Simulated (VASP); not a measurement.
# MgTl (Pm-3m) in VASP: notebook

Runs on MgTl. Level: PBEsol. Tasks: single point, relaxation of cell and atoms.

All numbers are computed with VASP 6.6.1; they aren't measurements. Logs are shortened: lines on timing, memory, paths and dates and some standing lists are left out, and cuts for length are marked.

## 1. The structure

Symmetry: Pm-3m, No. 221, cubic system. Conventional cell: a = 3.622 Å, b = 3.622 Å, c = 3.622 Å, α = 90.00°, β = 90.00°, γ = 90.00°. Mg (site symmetry m-3m) is surrounded by 8 Tl at 3.14 Å. Around Tl (site symmetry m-3m) lie 8 Mg at 3.14 Å.

## 2. Single point, PBEsol

The input, INCAR:

```
PREC = Accurate ; ENCUT = 520
EDIFF = 1E-6 ; ISMEAR = 0
SIGMA = 0.1 ; LREAL = False
LASPH = True ; NELM = 100
ALGO = Normal ; ISIF = 2
LWAVE = False ; LCHARG = False
GGA = PS ; NBANDS = 14
```

The input, KPOINTS:

```
Automatic mesh
0
Gamma
  12 12 12
```

The input, POSCAR:

```
MgTl
1.0
    3.6224811639      0.0000000000      0.0000000000
    0.0000000000      3.6224811639      0.0000000000
    0.0000000000      0.0000000000      3.6224811639
Mg Tl
1 1
Direct
    0.0000000000      0.0000000000      0.0000000000
    0.5000000000      0.5000000000      0.5000000000
```

Potentials or basis: VASP PAW PBE potentials, release 64 (Mg, Tl_d).

Command:

```
$ cat potpaw_PBE.64/Mg/POTCAR potpaw_PBE.64/Tl_d/POTCAR > POTCAR
$ mpirun -np 1 vasp_std > vasp.out
```

OUTCAR:

```text
PREC = Accurate
   ENCUT = 520
   EDIFF = 1E-6
   ISMEAR = 0
   LREAL = False
   LASPH = True
   NELM = 100
   ISIF = 2
   GGA = PS

 ion  position               nearest neighbor table
   1  0.000  0.000  0.000-   2 3.14   2 3.14   2 3.14   2 3.14   2 3.14   2 3.14   2 3.14   2 3.14

   2  0.500  0.500  0.500-   1 3.14   1 3.14   1 3.14   1 3.14   1 3.14   1 3.14   1 3.14   1 3.14

  LATTYP: Found a simple cubic cell.
 ALAT       =     3.6224811639

  Lattice vectors:

 A1 = (   3.6224811639,   0.0000000000,   0.0000000000)
 A2 = (   0.0000000000,   3.6224811639,   0.0000000000)
 A3 = (   0.0000000000,   0.0000000000,   3.6224811639)

Analysis of symmetry for initial positions (statically):
=====================================================================
 Subroutine PRICEL returns:
 Original cell was already a primitive cell.

 Routine SETGRP: Setting up the symmetry group for a
 simple cubic supercell.

 Subroutine GETGRP returns: Found 48 space group operations
 (whereof 48 operations were pure point group operations)
 out of a pool of 48 trial point group operations.

The static configuration has the point symmetry O_h .

Analysis of symmetry for dynamics (positions and initial velocities):
=====================================================================
 Subroutine PRICEL returns:
 Original cell was already a primitive cell.

 Routine SETGRP: Setting up the symmetry group for a
 simple cubic supercell.

 Subroutine GETGRP returns: Found 48 space group operations
 (whereof 48 operations were pure point group operations)
 out of a pool of 48 trial point group operations.

The dynamic configuration has the point symmetry O_h .

 Subroutine INISYM returns: Found 48 space group operations
 (whereof 48 operations are pure point group operations),
 and found     1 'primitive' translations

----------------------------------------------------------------------------------------

                                     Primitive cell

  volume of cell :      47.5355

  direct lattice vectors                    reciprocal lattice vectors
     3.622481164  0.000000000  0.000000000     0.276053885  0.000000000  0.000000000
     0.000000000  3.622481164  0.000000000     0.000000000  0.276053885  0.000000000
     0.000000000  0.000000000  3.622481164     0.000000000  0.000000000  0.276053885

  length of vectors
     3.622481164  3.622481164  3.622481164     0.276053885  0.276053885  0.276053885

  position of ions in fractional coordinates (direct lattice)
     0.000000000  0.000000000  0.000000000
     0.500000000  0.500000000  0.500000000

  ion indices of the primitive-cell ions
   primitive index   ion index
                 1           1
                 2           2

----------------------------------------------------------------------------------------

 KPOINTS: Automatic mesh

Automatic generation of k-mesh.
 Grid dimensions read from file:
 generate k-points for:   12   12   12

 Generating k-lattice:

  Cartesian coordinates                     Fractional coordinates (reciprocal lattice)
     0.023004490  0.000000000  0.000000000     0.083333333  0.000000000  0.000000000
     0.000000000  0.023004490  0.000000000     0.000000000  0.083333333  0.000000000
     0.000000000  0.000000000  0.023004490     0.000000000  0.000000000  0.083333333

  Length of vectors
     0.023004490  0.023004490  0.023004490

  Shift w.r.t. Gamma in fractional coordinates (k-lattice)
     0.000000000  0.000000000  0.000000000

 Subroutine IBZKPT returns following result:
 ===========================================

 Found     84 irreducible k-points:

 Following reciprocal coordinates:
            Coordinates               Weight
  0.000000  0.000000  0.000000      1.000000
  0.083333  0.000000  0.000000      6.000000
  0.166667  0.000000  0.000000      6.000000
  0.250000  0.000000  0.000000      6.000000
  0.333333  0.000000  0.000000      6.000000
  0.416667  0.000000  0.000000      6.000000
[... 16 lines left out ...]
  0.333333  0.333333  0.000000     12.000000
  0.416667  0.333333  0.000000     24.000000
 [... further k-points ...]
   k-points           NKPTS =     84   k-points in BZ     NKDIM =     84   number of bands    NBANDS=     14
   number of dos      NEDOS =    301   number of ions     NIONS =      2
   total plane-waves  NPLWV =  21952
   dimension x,y,z NGX =    28 NGY =   28 NGZ =   28
   dimension x,y,z NGXF=    56 NGYF=   56 NGZF=   56
   ions per type =               1   1
   NGX,Y,Z   is equivalent  to a cutoff of  12.85, 12.85, 12.85 a.u.
   NGXF,Y,Z  is equivalent  to a cutoff of  25.70, 25.70, 25.70 a.u.
 SYSTEM =  unknown system
   PREC   = accura    normal or accurate (medium, high low for compatibility)
   ISTART =      0    job   : 0-new  1-cont  2-samecut
   ICHARG =      2    charge: 1-file 2-atom 10-const
   ISPIN  =      1    spin polarized calculation?
   LNONCOLLINEAR =      F non collinear calculations
   LSORBIT =      F    spin-orbit coupling
   LASPH  =      T    aspherical Exc in radial PAW
   ENCUT  =  520.0 eV  38.22 Ry    6.18 a.u.   6.74  6.74  6.74*2*pi/ulx,y,z
   NELM   =    100;   NELMIN=  2; NELMDL= -5     # of ELM steps
   EDIFF  = 0.1E-05   stopping-criterion for ELM
   LREAL  =      F    real-space projection
   EDIFFG = 0.1E-04   stopping-criterion for IOM
   NSW    =      0    number of steps for IOM
   IBRION =     -1    ionic relax: 0-MD 1-quasi-New 2-CG
   NFREE  =      0    steps in history (QN), initial steepest desc. (CG)
   ISIF   =      2    stress and relaxation
   ISYM   =      2    0-nonsym 1-usesym 2-fastsym
   POTIM  = 0.5000    time-step for ionic-motion
   TEBEG  =    0.0;   TEEND  =   0.0 temperature during run
   PSTRESS=    0.0 pullay stress
   NELECT =      15.0000    total number of electrons
   NUPDOWN=      -1.0000    fix difference up-down
   EMIN   =  10.00;   EMAX   =-10.00  energy-range for DOS
   EFERMI =   0.00;   METHOD = LEGACY
   ISMEAR =     0;   SIGMA  =   0.10  broadening in eV -4-tet -1-fermi 0-gaus
   EFERMI_NEDOS =   21; number of points for ismear=-14 and -15
   IALGO  =     38    algorithm
   IMIX   =      4    mixing-type and parameters
     AMIX     =   0.40;   BMIX     =  1.00
     AMIX_MAG =   1.60;   BMIX_MAG =  1.00
  volume/ion in A,a.u.               =      23.77       160.39
  Fermi-wavevector in a.u.,A,eV,Ry     =   1.114549  2.106192 16.901418  1.242219
  Thomas-Fermi vector in A             =   2.251145
   LORBIT       =      0    0 simple, 1 ext, 2 COOP (PROOUT), +10 PAW based schemes
   GGA     = PS    functional components
   LHFCALC =     F    Hartree Fock is set to
   AEXX    =    0.0000 exact exchange contribution
   IVDW    =     0    specifies the selected vdW correction
   LEPSILON=     F    determine dielectric tensor
   LRPA    =     F    only Hartree local field effects (RPA)
 non-spin polarized calculation
 Gauss-broadening in eV      SIGMA  =   0.10
  energy-cutoff  :      520.00
  volume of cell :       47.54
 maximum number of plane-waves:      1328
 NGX is ok and might be reduce to    28
   NGX = 13   NGY = 13   NGZ = 13

 number of electron      14.9999994 magnetization

 Free energy of the ion-electron system (eV)
  ---------------------------------------------------
  ext. energy  EPLUGINS =         0.00000000
  ---------------------------------------------------
  free energy    TOTEN  =        -4.53023116 eV

  energy without entropy =       -4.52741564  energy(sigma->0) =       -4.52882340

 E-fermi :   5.5496     XC(G=0):  -9.8866

 val. band max:        5.4740058194   @ k =   0.5000   0.4167   0.4167
 cond. band min:       5.5596041275   @ k =   0.3333   0.2500   0.2500
 fundamental gap:      0.0855983081
 Fermi energy:         5.5496498881

 k-point     1 :       0.0000    0.0000    0.0000
  band No.  band energies     occupation
      1      -6.2130      2.00000
      2      -6.2130      2.00000
      3      -5.8485      2.00000
      4      -5.8485      2.00000
      5      -5.8485      2.00000
      6      -4.1115      2.00000
      7       7.9922      0.00000
      8       7.9922      0.00000
      9       7.9922      0.00000
     10       9.0723      0.00000
     11      10.8451      0.00000
     12      10.8451      0.00000
     13      19.3077      0.00000
     14      19.3077      0.00000

 k-point     2 :       0.0833    0.0000    0.0000
  band No.  band energies     occupation
      1      -6.2106      2.00000
      2      -6.1927      2.00000
      3      -5.8577      2.00000
      4      -5.8577      2.00000
      5      -5.8475      2.00000
      6      -4.0299      2.00000
      7       6.8311      0.00000
      8       8.0856      0.00000
      9       8.0856      0.00000
     10       9.5816      0.00000
     11      10.8809      0.00000
     12      11.6822      0.00000
     13      18.1569      0.00000
     14      18.1569      0.00000

 k-point     3 :       0.1667    0.0000    0.0000
  band No.  band energies     occupation
      1      -6.2041      2.00000
      2      -6.1393      2.00000
      3      -5.8826      2.00000
      4      -5.8826      2.00000
      5      -5.8448      2.00000
      6      -3.7831      2.00000
      7       5.2080      2.00000
      8       8.3598      0.00000
      9       8.3598      0.00000
     10       9.9290      0.00000
     11      10.9856      0.00000
     12      13.5135      0.00000
     13      16.6898      0.00000
     14      16.6898      0.00000

 k-point     4 :       0.2500    0.0000    0.0000
  band No.  band energies     occupation
      1      -6.1951      2.00000
      2      -6.0707      2.00000
      3      -5.9163      2.00000
      4      -5.9163      2.00000
      5      -5.8412      2.00000
      6      -3.3714      2.00000
      7       3.6544      2.00000
      8       8.7959      0.00000
      9       8.7959      0.00000
     10      10.2867      0.00000
     11      11.1494      0.00000
     12      15.3269      0.00000
     13      15.3269      0.00000
     14      15.5588      0.00000

 k-point     5 :       0.3333    0.0000    0.0000
  band No.  band energies     occupation
      1      -6.1861      2.00000
      2      -6.0066      2.00000
      3      -5.9495      2.00000
      4      -5.9495      2.00000
      5      -5.8375      2.00000
      6      -2.8144      2.00000
      7       2.2605      2.00000
      8       9.3542      0.00000
      9       9.3542      0.00000
     10      10.7389      0.00000
     11      11.3473      0.00000
[... 276 lines left out ...]
 k-point    22 :       0.5000    0.2500    0.0000
  band No.  band energies     occupation
      1      -6.1059      2.00000
      2      -6.0955      2.00000
      3      -5.9730      2.00000
      4      -5.8995      2.00000
      5      -5.8141      2.00000
      6      -1.2278      2.00000
      7       1.4558      2.00000
      8       5.9048      0.00000
      9       7.9912      0.00000
     10      11.1762      0.00000
     11      13.0064      0.00000
     12      13.0953      0.00000
     13      13.5144      0.00000
     14      17.4032      0.00000

 k-point    23 :       0.3333    0.3333    0.0000
  band No.  band energies     occupation
      1      -6.1148      2.00000
      2      -6.0865      2.00000
      3      -5.9375      2.00000
      4      -5.9349      2.00000
      5      -5.8097      2.00000
      6      -1.6036      2.00000
      7       3.4584      2.00000
      8       3.7355      2.00000
      9       8.2219      0.00000
     10      10.7957      0.00000
     11      12.4714      0.00000
     12      14.3214      0.00000
     13      14.9875      0.00000
     14      16.1763      0.00000

 k-point    24 :       0.4167    0.3333    0.0000
  band No.  band energies     occupation
      1      -6.1509      2.00000
      2      -6.0760      2.00000
      3      -5.9598      2.00000
      4      -5.9329      2.00000
      5      -5.7537      2.00000
      6      -1.0424      2.00000
      7       2.5001      2.00000
      8       4.1897      2.00000
      9       7.2238      0.00000
     10      11.4439      0.00000
     11      13.0035      0.00000
     12      13.7681      0.00000
     13      14.4203      0.00000
     14      16.3101      0.00000

 [... further k-points ...]
[... 5 lines left out ...]
  --------------------------------------------------------------------------------------
  -------------------------------------------------------------------------------------
  Total       -0.0443920     -0.0443920     -0.0443920     -0.0000000     -0.0000000     -0.0000000
  in kB       -1.4962242     -1.4962242     -1.4962242     -0.0000000     -0.0000000     -0.0000000
  external PRESSURE =      -1.4962242 kB  Pullay stress =       0.0000000 kB

 VOLUME and BASIS-vectors are now :
 -----------------------------------------------------------------------------
  energy-cutoff  :      520.00
  volume of cell :       47.54
      direct lattice vectors                 reciprocal lattice vectors
     3.622481164  0.000000000  0.000000000     0.276053885  0.000000000  0.000000000
     0.000000000  3.622481164  0.000000000     0.000000000  0.276053885  0.000000000
     0.000000000  0.000000000  3.622481164     0.000000000  0.000000000  0.276053885

 POSITION                                       TOTAL-FORCE (eV/Angst)
 -----------------------------------------------------------------------------------
      0.00000      0.00000      0.00000         0.000000      0.000000      0.000000
      1.81124      1.81124      1.81124         0.000000      0.000000      0.000000
 -----------------------------------------------------------------------------------
    total drift:                                0.000000      0.000000      0.000000

  FREE ENERGIE OF THE ION-ELECTRON SYSTEM (eV)
  ---------------------------------------------------
  free  energy   TOTEN  =        -4.5302311590 eV

  energy  without entropy=       -4.5274156360  energy(sigma->0) =       -4.52882340
```

It took 32 s on 1 thread of Intel Xeon Platinum 8488C (Sapphire Rapids), shared host; peak memory 0.2 GiB.

Results:

| Quantity | Value |
| --- | --- |
| Free energy | -4.5302 eV |
| Pressure | -0.1 GPa |
| Band gap on the k mesh | none (metal or under the smearing width) |

Caveat: the PAW data sets were made with another functional, which shifts forces and pressure a little. Spin-orbit coupling is left out, which matters for the levels of Tl.

## 3. Relaxation of cell and atoms, PBEsol

This run uses another cell than the first one, of 24.02 Å³/atom, 1.010 times its volume.

The input, INCAR:

```
PREC = Accurate
ENCUT = 600
EDIFF = 1E-7
ISMEAR = 0
SIGMA = 0.1
LREAL = False
LASPH = True
NELM = 100
ALGO = Normal
ISIF = 3
LWAVE = False
LCHARG = False
GGA = PS
IBRION = 2
NSW = 100
EDIFFG = -0.005
```

The input, KPOINTS:

```
regular mesh
0
Gamma
  12 12 12
```

The input, POSCAR:

```
MgTl
1.0
    3.6350000000      0.0000000000      0.0000000000
    0.0000000000      3.6350000000      0.0000000000
    0.0000000000      0.0000000000      3.6350000000
Mg Tl
1 1
Direct
    0.0000000000      0.0000000000      0.0000000000
    0.5000000000      0.5000000000      0.5000000000
```

Potentials or basis: VASP PAW PBE potentials, release 64 (Mg, Tl_d).

Command:

```
$ cat potpaw_PBE.64/Mg/POTCAR potpaw_PBE.64/Tl_d/POTCAR > POTCAR
$ mpirun -np 1 vasp_std > vasp.out
```

Run time: 80 s. Hardware: 1 thread of Intel Xeon Platinum 8488C (Sapphire Rapids), shared host; peak memory 0.22 GiB.

It converged, with:

| Quantity | Value |
| --- | --- |
| Free energy | -4.5305 eV |
| Relaxed volume | 23.71 Å³/atom |
| Relaxed cell | a = 3.619 Å, b = 3.619 Å, c = 3.619 Å, α = 90.00°, β = 90.00°, γ = 90.00° |
| Space group after relaxing (to 0.05 Å) | Pm-3m (No. 221) |
| Energy gained by relaxing | 0.5 meV/atom |
| Ionic steps | 3 |
| Pressure after relaxing | 0.0 GPa |
| Band gap on the k mesh | none (metal or under the smearing width) |

The path:
| step | energy change (eV) | largest force (eV/Å) | pressure (GPa) | volume (Å³) |
| --- | --- | --- | --- | --- |
| 1 | 0.0000 | 0.0000 | -0.49 | 48.03 |
| 2 | -0.0009 | 0.0000 | -0.08 | 47.52 |
| 3 | -0.0010 | 0.0000 | 0.01 | 47.42 |

Final structure:
```xyz
2
Lattice="3.6195 0.0000 0.0000 0.0000 3.6195 0.0000 0.0000 0.0000 3.6195" Properties=species:S:1:pos:R:3 pbc="T T T"
Mg    0.0000    0.0000    0.0000
Tl    1.8097    1.8097    1.8097
```

Levels at points of the mesh, in eV from the Fermi level:
```tsv
k point	band 5	band 6	band 7	band 8	band 9	band 10
(0.00, 0.00, 0.00)	-11.40	-9.68	2.44	2.44	2.44	3.54
(0.50, 0.00, 0.00)	-11.39	-7.42	-4.93	4.69	4.69	6.05
(0.50, 0.50, 0.00)	-11.20	-5.49	-2.62	-2.62	-0.21	7.31
(0.50, 0.50, 0.50)	-11.19	-3.63	-0.30	-0.30	-0.30	2.10
```

Caveat: the PAW data sets were made with another functional, which shifts forces and pressure a little.
